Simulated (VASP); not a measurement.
# TiPd (P4/mmm) in VASP: a series of runs

Runs on TiPd. Level: PBEsol. Tasks: single point.

Program: VASP 6.6.1. These are calculated values, not measurements. Logs are shortened: lines on timing, memory, paths and dates and some standing lists are left out, and cuts for length are marked.

## (1) The cell of the first run

It takes space group P4/mmm (No. 123, tetragonal). The conventional cell has a = 3.180 Å, b = 3.180 Å, c = 3.212 Å, α = 90.00°, β = 90.00°, γ = 90.00°. Ti (site symmetry 4/mmm) has 8 Pd at 2.76 Å and 6 Ti at 3.18 to 3.21 Å within 3.6 Å. Pd (site symmetry 4/mmm) has 8 Ti at 2.76 Å and 6 Pd at 3.18 to 3.21 Å within 3.6 Å.

## (2) Single point, PBEsol (strain +0.0100 x Voigt [0, 0, 1, 0, 0, 0])

Contents of INCAR:

```
ALGO = Fast
EDIFF = 1E-7
ENCUT = 520
GGA = PS
ISIF = 2
ISMEAR = 0
LASPH = T
LCHARG = F
LREAL = F
LWAVE = F
NBANDS = 18
NELM = 80
PREC = Accurate
SIGMA = 0.15
```

Contents of KPOINTS:

```
k-points
0
Gamma
  16 16 16
```

Contents of POSCAR:

```
TiPd
1.0
    3.1800000000      0.0000000000      0.0000000000
    0.0000000000      3.1800000000      0.0000000000
    0.0000000000      0.0000000000      3.2118000000
Ti Pd
1 1
Direct
    0.5000000000      0.5000000000      0.5000000000
    0.0000000000      0.0000000000      0.0000000000
```

Potentials or basis: VASP PAW PBE potentials, release 64 (Ti_sv, Pd).

Launch:

```
cat potpaw_PBE.64/Ti_sv/POTCAR potpaw_PBE.64/Pd/POTCAR > POTCAR
mpirun -np 1 vasp_std > vasp.out
```

OUTCAR:

```text
EDIFF = 1E-7
   ENCUT = 520
   GGA = PS
   ISIF = 2
   ISMEAR = 0
   LASPH = T
   LREAL = F
   NELM = 80
   PREC = Accurate

 ion  position               nearest neighbor table
   1  0.500  0.500  0.500-   2 2.76   2 2.76   2 2.76   2 2.76   2 2.76   2 2.76   2 2.76   2 2.76

   2  0.000  0.000  0.000-   1 2.76   1 2.76   1 2.76   1 2.76   1 2.76   1 2.76   1 2.76   1 2.76

  LATTYP: Found a simple tetragonal cell.
 ALAT       =     3.1800000000
 C/A-ratio  =     1.0100000000

  Lattice vectors:

 A1 = (   3.1800000000,   0.0000000000,   0.0000000000)
 A2 = (   0.0000000000,   3.1800000000,   0.0000000000)
 A3 = (   0.0000000000,   0.0000000000,   3.2118000000)

Analysis of symmetry for initial positions (statically):
=====================================================================
 Subroutine PRICEL returns:
 Original cell was already a primitive cell.

 Routine SETGRP: Setting up the symmetry group for a
 simple tetragonal supercell.

 Subroutine GETGRP returns: Found 16 space group operations
 (whereof 16 operations were pure point group operations)
 out of a pool of 16 trial point group operations.

The static configuration has the point symmetry D_4h.

Analysis of symmetry for dynamics (positions and initial velocities):
=====================================================================
 Subroutine PRICEL returns:
 Original cell was already a primitive cell.

 Routine SETGRP: Setting up the symmetry group for a
 simple tetragonal supercell.

 Subroutine GETGRP returns: Found 16 space group operations
 (whereof 16 operations were pure point group operations)
 out of a pool of 16 trial point group operations.

The dynamic configuration has the point symmetry D_4h.

 Subroutine INISYM returns: Found 16 space group operations
 (whereof 16 operations are pure point group operations),
 and found     1 'primitive' translations

----------------------------------------------------------------------------------------

                                     Primitive cell

  volume of cell :      32.4790

  direct lattice vectors                    reciprocal lattice vectors
     3.180000000  0.000000000  0.000000000     0.314465409  0.000000000  0.000000000
     0.000000000  3.180000000  0.000000000     0.000000000  0.314465409  0.000000000
     0.000000000  0.000000000  3.211800000     0.000000000  0.000000000  0.311351890

  length of vectors
     3.180000000  3.180000000  3.211800000     0.314465409  0.314465409  0.311351890

  position of ions in fractional coordinates (direct lattice)
     0.500000000  0.500000000  0.500000000
     0.000000000  0.000000000  0.000000000

  ion indices of the primitive-cell ions
   primitive index   ion index
                 1           1
                 2           2

----------------------------------------------------------------------------------------

 KPOINTS: k-points

Automatic generation of k-mesh.
 Grid dimensions read from file:
 generate k-points for:   16   16   16

 Generating k-lattice:

  Cartesian coordinates                     Fractional coordinates (reciprocal lattice)
     0.019654088  0.000000000  0.000000000     0.062500000  0.000000000  0.000000000
     0.000000000  0.019654088  0.000000000     0.000000000  0.062500000  0.000000000
     0.000000000  0.000000000  0.019459493     0.000000000  0.000000000  0.062500000

  Length of vectors
     0.019654088  0.019654088  0.019459493

  Shift w.r.t. Gamma in fractional coordinates (k-lattice)
     0.000000000  0.000000000  0.000000000

 Subroutine IBZKPT returns following result:
 ===========================================

 Found    405 irreducible k-points:

 Following reciprocal coordinates:
            Coordinates               Weight
  0.000000  0.000000  0.000000      1.000000
  0.062500  0.000000  0.000000      4.000000
  0.125000  0.000000  0.000000      4.000000
  0.187500  0.000000  0.000000      4.000000
  0.250000  0.000000  0.000000      4.000000
  0.312500  0.000000  0.000000      4.000000
[... 16 lines left out ...]
  0.437500  0.125000  0.000000      8.000000
  0.500000  0.125000  0.000000      4.000000
 [... further k-points ...]
   k-points           NKPTS =    405   k-points in BZ     NKDIM =    405   number of bands    NBANDS=     18
   number of dos      NEDOS =    301   number of ions     NIONS =      2
   total plane-waves  NPLWV =  13824
   dimension x,y,z NGX =    24 NGY =   24 NGZ =   24
   dimension x,y,z NGXF=    48 NGYF=   48 NGZF=   48
   ions per type =               1   1
   NGX,Y,Z   is equivalent  to a cutoff of  12.55, 12.55, 12.42 a.u.
   NGXF,Y,Z  is equivalent  to a cutoff of  25.09, 25.09, 24.85 a.u.
 SYSTEM =  unknown system
   PREC   = accura    normal or accurate (medium, high low for compatibility)
   ISTART =      0    job   : 0-new  1-cont  2-samecut
   ICHARG =      2    charge: 1-file 2-atom 10-const
   ISPIN  =      1    spin polarized calculation?
   LNONCOLLINEAR =      F non collinear calculations
   LSORBIT =      F    spin-orbit coupling
   LASPH  =      T    aspherical Exc in radial PAW
   ENCUT  =  520.0 eV  38.22 Ry    6.18 a.u.   5.91  5.91  5.97*2*pi/ulx,y,z
   NELM   =     80;   NELMIN=  2; NELMDL= -5     # of ELM steps
   EDIFF  = 0.1E-06   stopping-criterion for ELM
   LREAL  =      F    real-space projection
   EDIFFG = 0.1E-05   stopping-criterion for IOM
   NSW    =      0    number of steps for IOM
   IBRION =     -1    ionic relax: 0-MD 1-quasi-New 2-CG
   NFREE  =      0    steps in history (QN), initial steepest desc. (CG)
   ISIF   =      2    stress and relaxation
   ISYM   =      2    0-nonsym 1-usesym 2-fastsym
   POTIM  = 0.5000    time-step for ionic-motion
   TEBEG  =    0.0;   TEEND  =   0.0 temperature during run
   PSTRESS=    0.0 pullay stress
   NELECT =      22.0000    total number of electrons
   NUPDOWN=      -1.0000    fix difference up-down
   EMIN   =  10.00;   EMAX   =-10.00  energy-range for DOS
   EFERMI =   0.00;   METHOD = LEGACY
   ISMEAR =     0;   SIGMA  =   0.15  broadening in eV -4-tet -1-fermi 0-gaus
   EFERMI_NEDOS =   21; number of points for ismear=-14 and -15
   IALGO  =     68    algorithm
   IMIX   =      4    mixing-type and parameters
     AMIX     =   0.40;   BMIX     =  1.00
     AMIX_MAG =   1.60;   BMIX_MAG =  1.00
  volume/ion in A,a.u.               =      16.24       109.59
  Fermi-wavevector in a.u.,A,eV,Ry     =   1.437744  2.716942 28.124698  2.067107
  Thomas-Fermi vector in A             =   2.556788
   LORBIT       =      0    0 simple, 1 ext, 2 COOP (PROOUT), +10 PAW based schemes
   GGA     = PS    functional components
   LHFCALC =     F    Hartree Fock is set to
   AEXX    =    0.0000 exact exchange contribution
   IVDW    =     0    specifies the selected vdW correction
   LEPSILON=     F    determine dielectric tensor
   LRPA    =     F    only Hartree local field effects (RPA)
 non-spin polarized calculation
 RMM-DIIS sequential band-by-band and
 Gauss-broadening in eV      SIGMA  =   0.15
  energy-cutoff  :      520.00
  volume of cell :       32.48
 maximum number of plane-waves:       912
 NGX is ok and might be reduce to    24
   NGX = 11   NGY = 11   NGZ = 11

 number of electron      21.9999990 magnetization

 Free energy of the ion-electron system (eV)
  ---------------------------------------------------
  ext. energy  EPLUGINS =         0.00000000
  ---------------------------------------------------
  free energy    TOTEN  =       -15.22481367 eV

  energy without entropy =      -15.18800349  energy(sigma->0) =      -15.20640858

 E-fermi :   9.3514     XC(G=0): -12.3910

 val. band max:        9.3513284574   @ k =   0.5000   0.1250   0.4375
 cond. band min:       9.3516883530   @ k =   0.2500   0.0000   0.1250
 fundamental gap:      0.0003598956
 Fermi energy:         9.3513507600

 k-point     1 :       0.0000    0.0000    0.0000
  band No.  band energies     occupation
      1     -47.9872      2.00000
      2     -24.2460      2.00000
      3     -24.2312      2.00000
      4     -24.2312      2.00000
      5       2.0838      2.00000
      6       4.3308      2.00000
[... 10 lines left out ...]
     17      17.3113      0.00000
     18      17.3116      0.00000

 k-point     2 :       0.0625    0.0000    0.0000
  band No.  band energies     occupation
      1     -47.9867      2.00000
      2     -24.2456      2.00000
      3     -24.2373      2.00000
      4     -24.2308      2.00000
      5       2.1545      2.00000
      6       4.3584      2.00000
[... 10 lines left out ...]
     17      17.2044      0.00000
     18      17.4921      0.00000

 k-point     3 :       0.1250    0.0000    0.0000
  band No.  band energies     occupation
      1     -47.9851      2.00000
      2     -24.2548      2.00000
      3     -24.2446      2.00000
      4     -24.2298      2.00000
      5       2.3627      2.00000
      6       4.4355      2.00000
[... 10 lines left out ...]
     17      17.7221      0.00000
     18      17.9982      0.00000

 k-point     4 :       0.1875    0.0000    0.0000
  band No.  band energies     occupation
      1     -47.9827      2.00000
      2     -24.2808      2.00000
      3     -24.2431      2.00000
      4     -24.2282      2.00000
      5       2.6969      2.00000
      6       4.5570      2.00000
[... 375 lines left out ...]
      4     -24.2358      2.00000
      5       4.2355      2.00000
      6       5.0918      2.00000
[... 10 lines left out ...]
     17      19.9213      0.00000
     18      21.8402      0.00000

 k-point    23 :       0.4375    0.1250    0.0000
  band No.  band energies     occupation
      1     -47.9712      2.00000
      2     -24.3811      2.00000
      3     -24.2434      2.00000
      4     -24.2347      2.00000
      5       4.5550      2.00000
      6       5.2092      2.00000
[... 10 lines left out ...]
     17      20.7459      0.00000
     18      22.7258      0.00000

 k-point    24 :       0.5000    0.1250    0.0000
  band No.  band energies     occupation
      1     -47.9707      2.00000
      2     -24.3870      2.00000
      3     -24.2430      2.00000
      4     -24.2343      2.00000
      5       4.6781      2.00000
      6       5.2897      2.00000
[... 10 lines left out ...]
     17      21.2951      0.00000
     18      22.0934      0.00000

 [... further k-points ...]

------------------------ aborting loop because EDIFF is reached ----------------------------------------

  FORCE on cell =-STRESS in cart. coord.  units (eV):
  Direction    XX          YY          ZZ          XY          YZ          ZX
  --------------------------------------------------------------------------------------
  -------------------------------------------------------------------------------------
  Total       -1.7155471     -1.7155471     -1.6450132      0.0000000      0.0000000      0.0000000
  in kB      -84.6273034    -84.6273034    -81.1478915      0.0000000      0.0000000      0.0000000
  external PRESSURE =     -83.4674994 kB  Pullay stress =       0.0000000 kB

 VOLUME and BASIS-vectors are now :
 -----------------------------------------------------------------------------
  energy-cutoff  :      520.00
  volume of cell :       32.48
      direct lattice vectors                 reciprocal lattice vectors
     3.180000000  0.000000000  0.000000000     0.314465409  0.000000000  0.000000000
     0.000000000  3.180000000  0.000000000     0.000000000  0.314465409  0.000000000
     0.000000000  0.000000000  3.211800000     0.000000000  0.000000000  0.311351890

 POSITION                                       TOTAL-FORCE (eV/Angst)
 -----------------------------------------------------------------------------------
      1.59000      1.59000      1.60590         0.000000      0.000000      0.000000
      0.00000      0.00000      0.00000         0.000000      0.000000      0.000000
 -----------------------------------------------------------------------------------
    total drift:                                0.000000      0.000000     -0.000000

  FREE ENERGIE OF THE ION-ELECTRON SYSTEM (eV)
  ---------------------------------------------------
  free  energy   TOTEN  =       -15.2248136720 eV

  energy  without entropy=      -15.1880034943  energy(sigma->0) =      -15.20640858
```

It took 5.1 min on 1 thread of Intel Xeon Platinum 8259CL at 2.50GHz (Skylake/Cascade Lake), shared host; peak memory 0.35 GiB.

What came out:

- Free energy: -15.2248 eV
- Pressure: -8.3 GPa
- Band gap on the k mesh: zero (bands 11 and 12 overlap by 2.14 eV)

Levels at points of the mesh, in eV from the Fermi level:
| k point | band 8 | band 9 | band 10 | band 11 | band 12 | band 13 | band 14 | band 15 |
| --- | --- | --- | --- | --- | --- | --- | --- | --- |
| (0.00, 0.00, 0.00) | -2.98 | -2.98 | -2.93 | 0.41 | 0.47 | 2.08 | 2.08 | 2.09 |
| (0.50, 0.00, 0.00) | -3.29 | -3.25 | -2.59 | -0.82 | -0.53 | 0.31 | 0.38 | 1.49 |
| (0.50, 0.50, 0.00) | -3.92 | -1.88 | -0.67 | 0.50 | 0.50 | 0.91 | 2.11 | 2.11 |
| (0.00, 0.00, 0.50) | -3.24 | -3.24 | -2.56 | -0.85 | -0.65 | 0.39 | 0.39 | 1.52 |
| (0.50, 0.00, 0.50) | -3.85 | -1.91 | -0.75 | 0.43 | 0.44 | 0.83 | 2.11 | 2.12 |
| (0.50, 0.50, 0.50) | -1.87 | -1.84 | -1.67 | -1.64 | -1.64 | 2.25 | 2.30 | 6.64 |

Caveat: the cell differs from its parent crystal (strain +0.0100 x Voigt [0, 0, 1, 0, 0, 0]); the cell stands under tension; the PAW data sets were made with another functional, which shifts forces and pressure a little.

## (3) Single point, PBEsol (strain +0.0200 x Voigt [0, 0, 1, 0, 0, 0])

Contents of INCAR:

```
PREC = Accurate
ENCUT = 520
EDIFF = 1E-6
ISMEAR = 0
SIGMA = 0.15
LREAL = F
LASPH = T
NELM = 80
ALGO = Fast
ISIF = 2
LWAVE = F
LCHARG = F
GGA = PS
NBANDS = 18
```

Contents of KPOINTS:

```
Automatic mesh
0
Gamma
  16 16 16
```

Changes to POSCAR since step 2:

```diff
@@ -4,3 +4,3 @@
     0.0000000000      3.1800000000      0.0000000000
-    0.0000000000      0.0000000000      3.2118000000
+    0.0000000000      0.0000000000      3.2436000000
 Ti Pd
```

Potentials or basis: VASP PAW PBE potentials, release 64 (Ti_sv, Pd).

Launch:

```
cat potpaw_PBE.64/Ti_sv/POTCAR potpaw_PBE.64/Pd/POTCAR > POTCAR
mpirun -np 1 vasp_std > vasp.out
```

It took 4.3 min on 1 thread of Intel Xeon Platinum 8259CL at 2.50GHz (Skylake/Cascade Lake), shared host; peak memory 0.35 GiB.

The run converged. Its results:

* Free energy: -15.2076 eV
* Pressure: -9.6 GPa
* Band gap on the k mesh: zero (bands 11 and 12 overlap by 2.15 eV)

Stress tensor (GPa, compression positive):
```
-9.82  0.00  0.00
 0.00 -9.82  0.00
 0.00  0.00 -9.25
```

Levels at points of the mesh, in eV from the Fermi level:
| k point | band 8 | band 9 | band 10 | band 11 | band 12 | band 13 | band 14 | band 15 |
| --- | --- | --- | --- | --- | --- | --- | --- | --- |
| (0.00, 0.00, 0.00) | -2.96 | -2.96 | -2.87 | 0.37 | 0.49 | 2.05 | 2.05 | 2.06 |
| (0.50, 0.00, 0.00) | -3.29 | -3.21 | -2.57 | -0.79 | -0.50 | 0.26 | 0.40 | 1.46 |
| (0.50, 0.50, 0.00) | -3.91 | -1.84 | -0.63 | 0.55 | 0.55 | 0.95 | 2.08 | 2.08 |
| (0.00, 0.00, 0.50) | -3.19 | -3.19 | -2.52 | -0.84 | -0.73 | 0.42 | 0.42 | 1.52 |
| (0.50, 0.00, 0.50) | -3.77 | -1.91 | -0.76 | 0.40 | 0.42 | 0.79 | 2.07 | 2.10 |
| (0.50, 0.50, 0.50) | -1.88 | -1.80 | -1.67 | -1.61 | -1.61 | 2.20 | 2.29 | 6.58 |

Caveat: the cell differs from its parent crystal (strain +0.0200 x Voigt [0, 0, 1, 0, 0, 0]); the cell stands under tension; the PAW data sets were made with another functional, which shifts forces and pressure a little.
